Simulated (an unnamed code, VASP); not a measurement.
# Sm2SeO2: VASP beside the unnamed code

Wanted: the spread between two codes on one cell, functional and k mesh.

Program: the unnamed code. Level of theory: plane waves, with VASP 6.6.1 beside it; single point at PBEsol and single point at PBEsol, DFT+U. Results are calculated unless marked as measured.

In doubt: warnings of the run leave room for a lower electronic state, so energies may not be the lowest and differences between runs may mislead; a part-filled 4f shell, where there is one, can sit in one of many states, so energies may not be the lowest and differences between runs may mislead; derivatives with an open 4f shell can jump between states, which bears on forces and vibrations.

### 1. Starting point

Symmetry: P-3m1, No. 164, trigonal system. The conventional cell has a = 3.916 Å, b = 3.916 Å, c = 6.912 Å, α = 90.00°, β = 90.00°, γ = 120.00°. Sm has 4 O at 2.28 to 2.34 Å and 3 Se at 3.02 Å nearest. Nearest to Se lie 6 Sm at 3.02 Å. O has 4 Sm at 2.28 to 2.34 Å nearest. Farther neighbours and most contacts between anions are not listed.

As a file:

```cif
data_structure
_symmetry_space_group_name_H-M 'P 1'
_symmetry_Int_Tables_number 1
_cell_length_a 3.9160
_cell_length_b 3.9160
_cell_length_c 6.9120
_cell_angle_alpha 90.000
_cell_angle_beta 90.000
_cell_angle_gamma 120.000
_cell_volume 91.80
loop_
_atom_site_label
_atom_site_type_symbol
_atom_site_fract_x
_atom_site_fract_y
_atom_site_fract_z
_atom_site_occupancy
Sm1 Sm 0.66667 0.33333 0.71000 1
Sm2 Sm 0.33333 0.66667 0.29000 1
Se3 Se 0.00000 0.00000 0.00000 1
O4 O 0.66667 0.33333 0.38000 1
O5 O 0.33333 0.66667 0.62000 1
```

### 2. VASP: single point, PBEsol

A single point gives forces, pressure and levels at one fixed geometry, so differences don't come from the geometry; what else differs is listed under the comparison.

Lines of VASP's logs that name or quote its potential files are left out.

File INCAR:

```
SYSTEM = Sm2SeO2
PREC = Accurate
ENCUT = 480
EDIFF = 1E-06
NELM = 150
ISMEAR = 0
SIGMA = 0.05
LREAL = .FALSE.
ALGO = Normal
GGA = PS
NBANDS = 36
ISPIN = 2
MAGMOM = 5 -5 0 0 0
LASPH = .TRUE.
LMAXMIX = 6
AMIX = 0.2
BMIX = 1E-04
AMIX_MAG = 0.8
BMIX_MAG = 1E-04
LORBIT = 11
LWAVE = .FALSE.
LCHARG = .FALSE.
KPAR = 2
NEDOS = 1200
```

File POSCAR:

```
Sm2SeO2
1.0
    3.9160000000      0.0000000000      0.0000000000
   -1.9580000000      3.3913554812      0.0000000000
    0.0000000000      0.0000000000      6.9120000000
Sm Se O
2 1 2
Direct
    0.6666666667      0.3333333333      0.7100000000
    0.3333333333      0.6666666667      0.2900000000
    0.0000000000      0.0000000000      0.0000000000
    0.6666666667      0.3333333333      0.3800000000
    0.3333333333      0.6666666667      0.6200000000
```

File KPOINTS:

```
Automatic mesh
0
Gamma
5 5 3
0 0 0
```

The projector-augmented-wave data sets are Sm, Se and O (PBE family, release 64).

On the command line:

```sh
$ mpirun -np 2 vasp_std
```

Numbers of over 12 decimals in the logs are rounded to 6 here.

Log:

```text
[banner, memory and clock lines left out]
running    2 mpi-ranks, on    1 nodes
 distrk:  each k-point on    1 cores,    2 groups
 distr:  one band on    1 cores,    1 groups

 POSCAR found type information on POSCAR SmSeO
 POSCAR found :  3 types and       5 ions
|                                                                             |
|               ----> ADVICE to this user running VASP <----                  |
|                                                                             |
|     You enforced a specific xc type in the INCAR file but a different       |
|     [... a line on the potential file left out ...]
|     I HOPE YOU KNOW WHAT YOU ARE DOING!                                     |
|                                                                             |

 LDA part: xc-table for (Slater+PW92), standard interpolation
 POSCAR, INCAR and KPOINTS ok, starting setup
 FFT: planning ... GRIDC
 FFT: planning ... GRID_SOFT
 FFT: planning ... GRID
 WAVECAR not read
 entering main loop
       N       E                     dE             d eps       ncg     rms          rms(c)
DAV:   1     0.439019988819E+03    0.43902E+03   -0.17593E+04  2452   0.541E+03
DAV:   2     0.858549635147E+02   -0.35317E+03   -0.31047E+03  2472   0.514E+02
DAV:   3    -0.330152459985E+02   -0.11887E+03   -0.10996E+03  2892   0.279E+02
DAV:   4    -0.469956902993E+02   -0.13980E+02   -0.13719E+02  3068   0.940E+01
DAV:   5    -0.492236161355E+02   -0.22279E+01   -0.21659E+01  3368   0.329E+01    0.549E+01
DAV:   6    -0.471312129146E+02    0.20924E+01   -0.23185E+01  3080   0.911E+01    0.104E+02
DAV:   7    -0.476902808177E+02   -0.55907E+00   -0.53350E+00  3040   0.106E+01    0.669E+01
DAV:   8    -0.472782728507E+02    0.41201E+00   -0.38400E+00  2976   0.369E+01    0.463E+01
DAV:   9    -0.498855971537E+02   -0.26073E+01   -0.28823E+00  2952   0.627E+01    0.611E+01
DAV:  10    -0.474852992402E+02    0.24003E+01   -0.15202E+01  2604   0.139E+02    0.211E+01
DAV:  11    -0.477515948097E+02   -0.26630E+00   -0.14882E+00  3360   0.807E+00    0.126E+01
DAV:  12    -0.475142387949E+02    0.23736E+00   -0.39616E-01  3352   0.157E+01    0.112E+01
DAV:  13    -0.473208082853E+02    0.19343E+00   -0.24758E-01  3432   0.111E+01    0.117E+01
DAV:  14    -0.472577062170E+02    0.63102E-01   -0.14016E-01  3456   0.656E+00    0.105E+01
[...]
DAV:  43    -0.472870332787E+02    0.13924E-03   -0.24710E-04  3312   0.191E-01    0.239E+00
DAV:  44    -0.472870008718E+02    0.32407E-04   -0.10589E-04  3264   0.128E-01    0.142E+00
DAV:  45    -0.472870002057E+02    0.66608E-06   -0.42251E-05  2880   0.540E-02    0.120E+00
DAV:  46    -0.472869918233E+02    0.83823E-05   -0.11406E-05  2128   0.625E-02    0.101E+00
DAV:  47    -0.472869807957E+02    0.11028E-04   -0.38288E-05  3232   0.767E-02    0.546E-01
DAV:  48    -0.472869776096E+02    0.31861E-05   -0.18336E-05  3096   0.450E-02    0.279E-01
DAV:  49    -0.472869742711E+02    0.33386E-05   -0.72635E-06  2352   0.293E-02    0.130E-01
DAV:  50    -0.472869738328E+02    0.43829E-06   -0.24433E-06  1600   0.366E-02
   1 F= -.47286974E+02 E0= -.47274330E+02  d E =-.252884E-01  mag=     0.0000
```

Hardware: 2 MPI ranks of Intel Xeon 6975P-C (Granite Rapids), shared host.

OUTCAR, selected parts (step 2):

```text
ion  position               nearest neighbor table
   1  0.667  0.333  0.710-   4 2.28   5 2.34   5 2.34   5 2.34   3 3.02   3 3.02   3 3.02
   2  0.333  0.667  0.290-   5 2.28   4 2.34   4 2.34   4 2.34   3 3.02   3 3.02   3 3.02
   3  0.000  0.000  0.000-   1 3.02   2 3.02   2 3.02   1 3.02   1 3.02   2 3.02
   4  0.667  0.333  0.380-   1 2.28   2 2.34   2 2.34   2 2.34
   5  0.333  0.667  0.620-   2 2.28   1 2.34   1 2.34   1 2.34

  LATTYP: Found a hexagonal cell.
 ALAT       =     3.9160000000
 C/A-ratio  =     1.7650663943

 Subroutine GETGRP returns: Found 12 space group operations
 (whereof 12 operations were pure point group operations)

The static configuration has the point symmetry D_3d.

 Found     12 irreducible k-points:

   k-points           NKPTS =     12   k-points in BZ     NKDIM =     12   number of bands    NBANDS=     36

   dimension x,y,z NGX =    28 NGY =   28 NGZ =   50
   dimension x,y,z NGXF=    56 NGYF=   56 NGZF=  100

   ENCUT  =  480.0 eV  35.28 Ry    5.94 a.u.   7.00  7.00 12.35*2*pi/ulx,y,z

   NELECT =      50.0000    total number of electrons

 k-points in reciprocal lattice and weights: Automatic mesh
   0.00000000  0.00000000  0.00000000       0.013
   0.20000000  0.00000000  0.00000000       0.080
   0.40000000  0.00000000  0.00000000       0.080
   0.20000000  0.20000000  0.00000000       0.080
   0.40000000  0.20000000  0.00000000       0.080
   0.00000000  0.00000000  0.33333333       0.027
   0.20000000  0.00000000  0.33333333       0.080
   0.00000000  0.20000000  0.33333333       0.080
   0.40000000  0.00000000  0.33333333       0.080
   0.00000000  0.40000000  0.33333333       0.080
   0.20000000  0.20000000  0.33333333       0.160
   0.40000000  0.20000000  0.33333333       0.160

 average (electrostatic) potential at core
       1 -41.1515       2 -41.1515       3 -53.9688       4 -71.3368       5 -71.3368

 E-fermi :   3.0276

 spin component 1
 k-point     1 :       0.0000    0.0000    0.0000
  band No.  band energies     occupation
    ...
     19       2.2468      1.00000
     20       2.2468      1.00000
     21       2.5883      1.00000
     22       2.5883      1.00000
     23       2.6131      1.00000
     24       3.0518      0.24688
     25       3.1415      0.00064
     26       3.2543      0.00000
     27       3.2543      0.00000
     28       5.4898      0.00000
    ...

 k-point     2 :       0.2000    0.0000    0.0000
  band No.  band energies     occupation
    ...
     20       2.0733      1.00000
     21       2.5707      1.00000
     22       2.5865      1.00000
     23       2.6545      1.00000
     24       2.9067      0.99968
     25       3.0889      0.04142
     26       3.0960      0.02645
     27       3.2037      0.00000
     28       5.7701      0.00000
     29       5.9924      0.00000
    ...

 k-point     3 :       0.4000    0.0000    0.0000
  band No.  band energies     occupation
    ...
     21       2.5958      1.00000
     22       2.6256      1.00000
     23       2.7035      1.00000
     24       2.8480      1.00000
     25       2.9661      0.95902
     26       3.0333      0.43544
     27       3.2098      0.00000
     28       5.7263      0.00000
     29       6.0371      0.00000
     30       6.3777      0.00000
    ...

 k-point     4 :       0.2000    0.2000    0.0000
  band No.  band energies     occupation
    ...
     21       2.5776      1.00000
     22       2.6122      1.00000
     23       2.6770      1.00000
     24       2.8568      1.00000
     25       2.9319      0.99659
     26       3.0590      0.18699
     27       3.2110      0.00000
     28       5.8368      0.00000
     29       6.0062      0.00000
     30       6.4289      0.00000
    ...

 k-point     5 :       0.4000    0.2000    0.0000
  band No.  band energies     occupation
    ...
     22       2.6379      1.00000
     23       2.7004      1.00000
     24       2.8486      1.00000
     25       2.8732      0.99999
     26       3.0136      0.65377
     27       3.2254      0.00000
     28       5.6911      0.00000
     29       5.9993      0.00000
     30       6.3076      0.00000
     31       6.4782      0.00000
    ...

 k-point     6 :       0.0000    0.0000    0.3333
  band No.  band energies     occupation
    ...
     19       2.2367      1.00000
     20       2.2367      1.00000
     21       2.6132      1.00000
     22       2.6267      1.00000
     23       2.6267      1.00000
     24       3.0299      0.47375
     25       3.0996      0.02081
     26       3.2951      0.00000
     27       3.2951      0.00000
     28       5.6991      0.00000
    ...

  Total       -1.3239355     -1.3239355     -0.2930297      0.0000000      0.0000000      0.0000000
  in kB      -23.1077519    -23.1077519     -5.1144916      0.0000000      0.0000000      0.0000000
  external PRESSURE =     -17.1099985 kB  Pullay stress =       0.0000000 kB

  energy-cutoff  :      480.00
  volume of cell :       91.80
      direct lattice vectors                 reciprocal lattice vectors
     3.916000000  0.000000000  0.000000000     0.255362615  0.147433674  0.000000000
    -1.958000000  3.391355481  0.000000000     0.000000000  0.294867349  0.000000000
     0.000000000  0.000000000  6.912000000     0.000000000  0.000000000  0.144675926

 POSITION                                       TOTAL-FORCE (eV/Angst)
 -----------------------------------------------------------------------------------
      1.95800      1.13045      4.90752         0.000000      0.000000     -0.180624
     -0.00000      2.26090      2.00448        -0.000000      0.000000      0.180624
      0.00000      0.00000      0.00000        -0.000000      0.000000      0.000000
      1.95800      1.13045      2.62656        -0.000000      0.000000     -0.417714
     -0.00000      2.26090      4.28544         0.000000     -0.000000      0.417714
 -----------------------------------------------------------------------------------
    total drift:                                0.000000     -0.000000      0.000000

  FREE ENERGIE OF THE ION-ELECTRON SYSTEM (eV)
  ---------------------------------------------------
  free  energy   TOTEN  =       -47.2869738328 eV

  energy  without entropy=      -47.2616854493  energy(sigma->0) =      -47.27432964

 total charge
# of ion       s       p       d       f       tot
--------------------------------------------------
    1        2.025   5.657   0.536   5.262  13.480
    2        2.025   5.657   0.536   5.262  13.480
    3        1.444   2.445   0.012   0.000   3.902
    4        1.567   3.427   0.000   0.000   4.993
    5        1.567   3.427   0.000   0.000   4.993
--------------------------------------------------
tot          8.627  20.613   1.085  10.524  40.849

 magnetization (x)
# of ion       s       p       d       f       tot
--------------------------------------------------
    1       -0.013  -0.077   0.057   5.089   5.056
    2        0.013   0.077  -0.057  -5.089  -5.056
    3        0.000   0.000   0.000   0.000   0.000
    4        0.002   0.047   0.000   0.000   0.049
    5       -0.002  -0.047   0.000   0.000  -0.049
--------------------------------------------------
tot          0.000   0.000   0.000   0.000   0.000

[... 1 further part left out ...]
```

Oxides and halides of Sm are often magnetic insulators, and a metal at this level, without U or exact exchange, may be an artefact.

(Continued in part 2 of 3.)

[Lines on the potential files, build, host, timing and source positions are cut from VASP's logs without a mark.]

[Logs are printed without paths, hosts, clocks, repeated set-up lines and the standing remarks that a program may print on its own settings, such as how far it seeks lower states.]

[Hosts, paths, dates, database ids (printed as entryN), source tags and the programs' standing remarks are cut or masked in the printed files.]
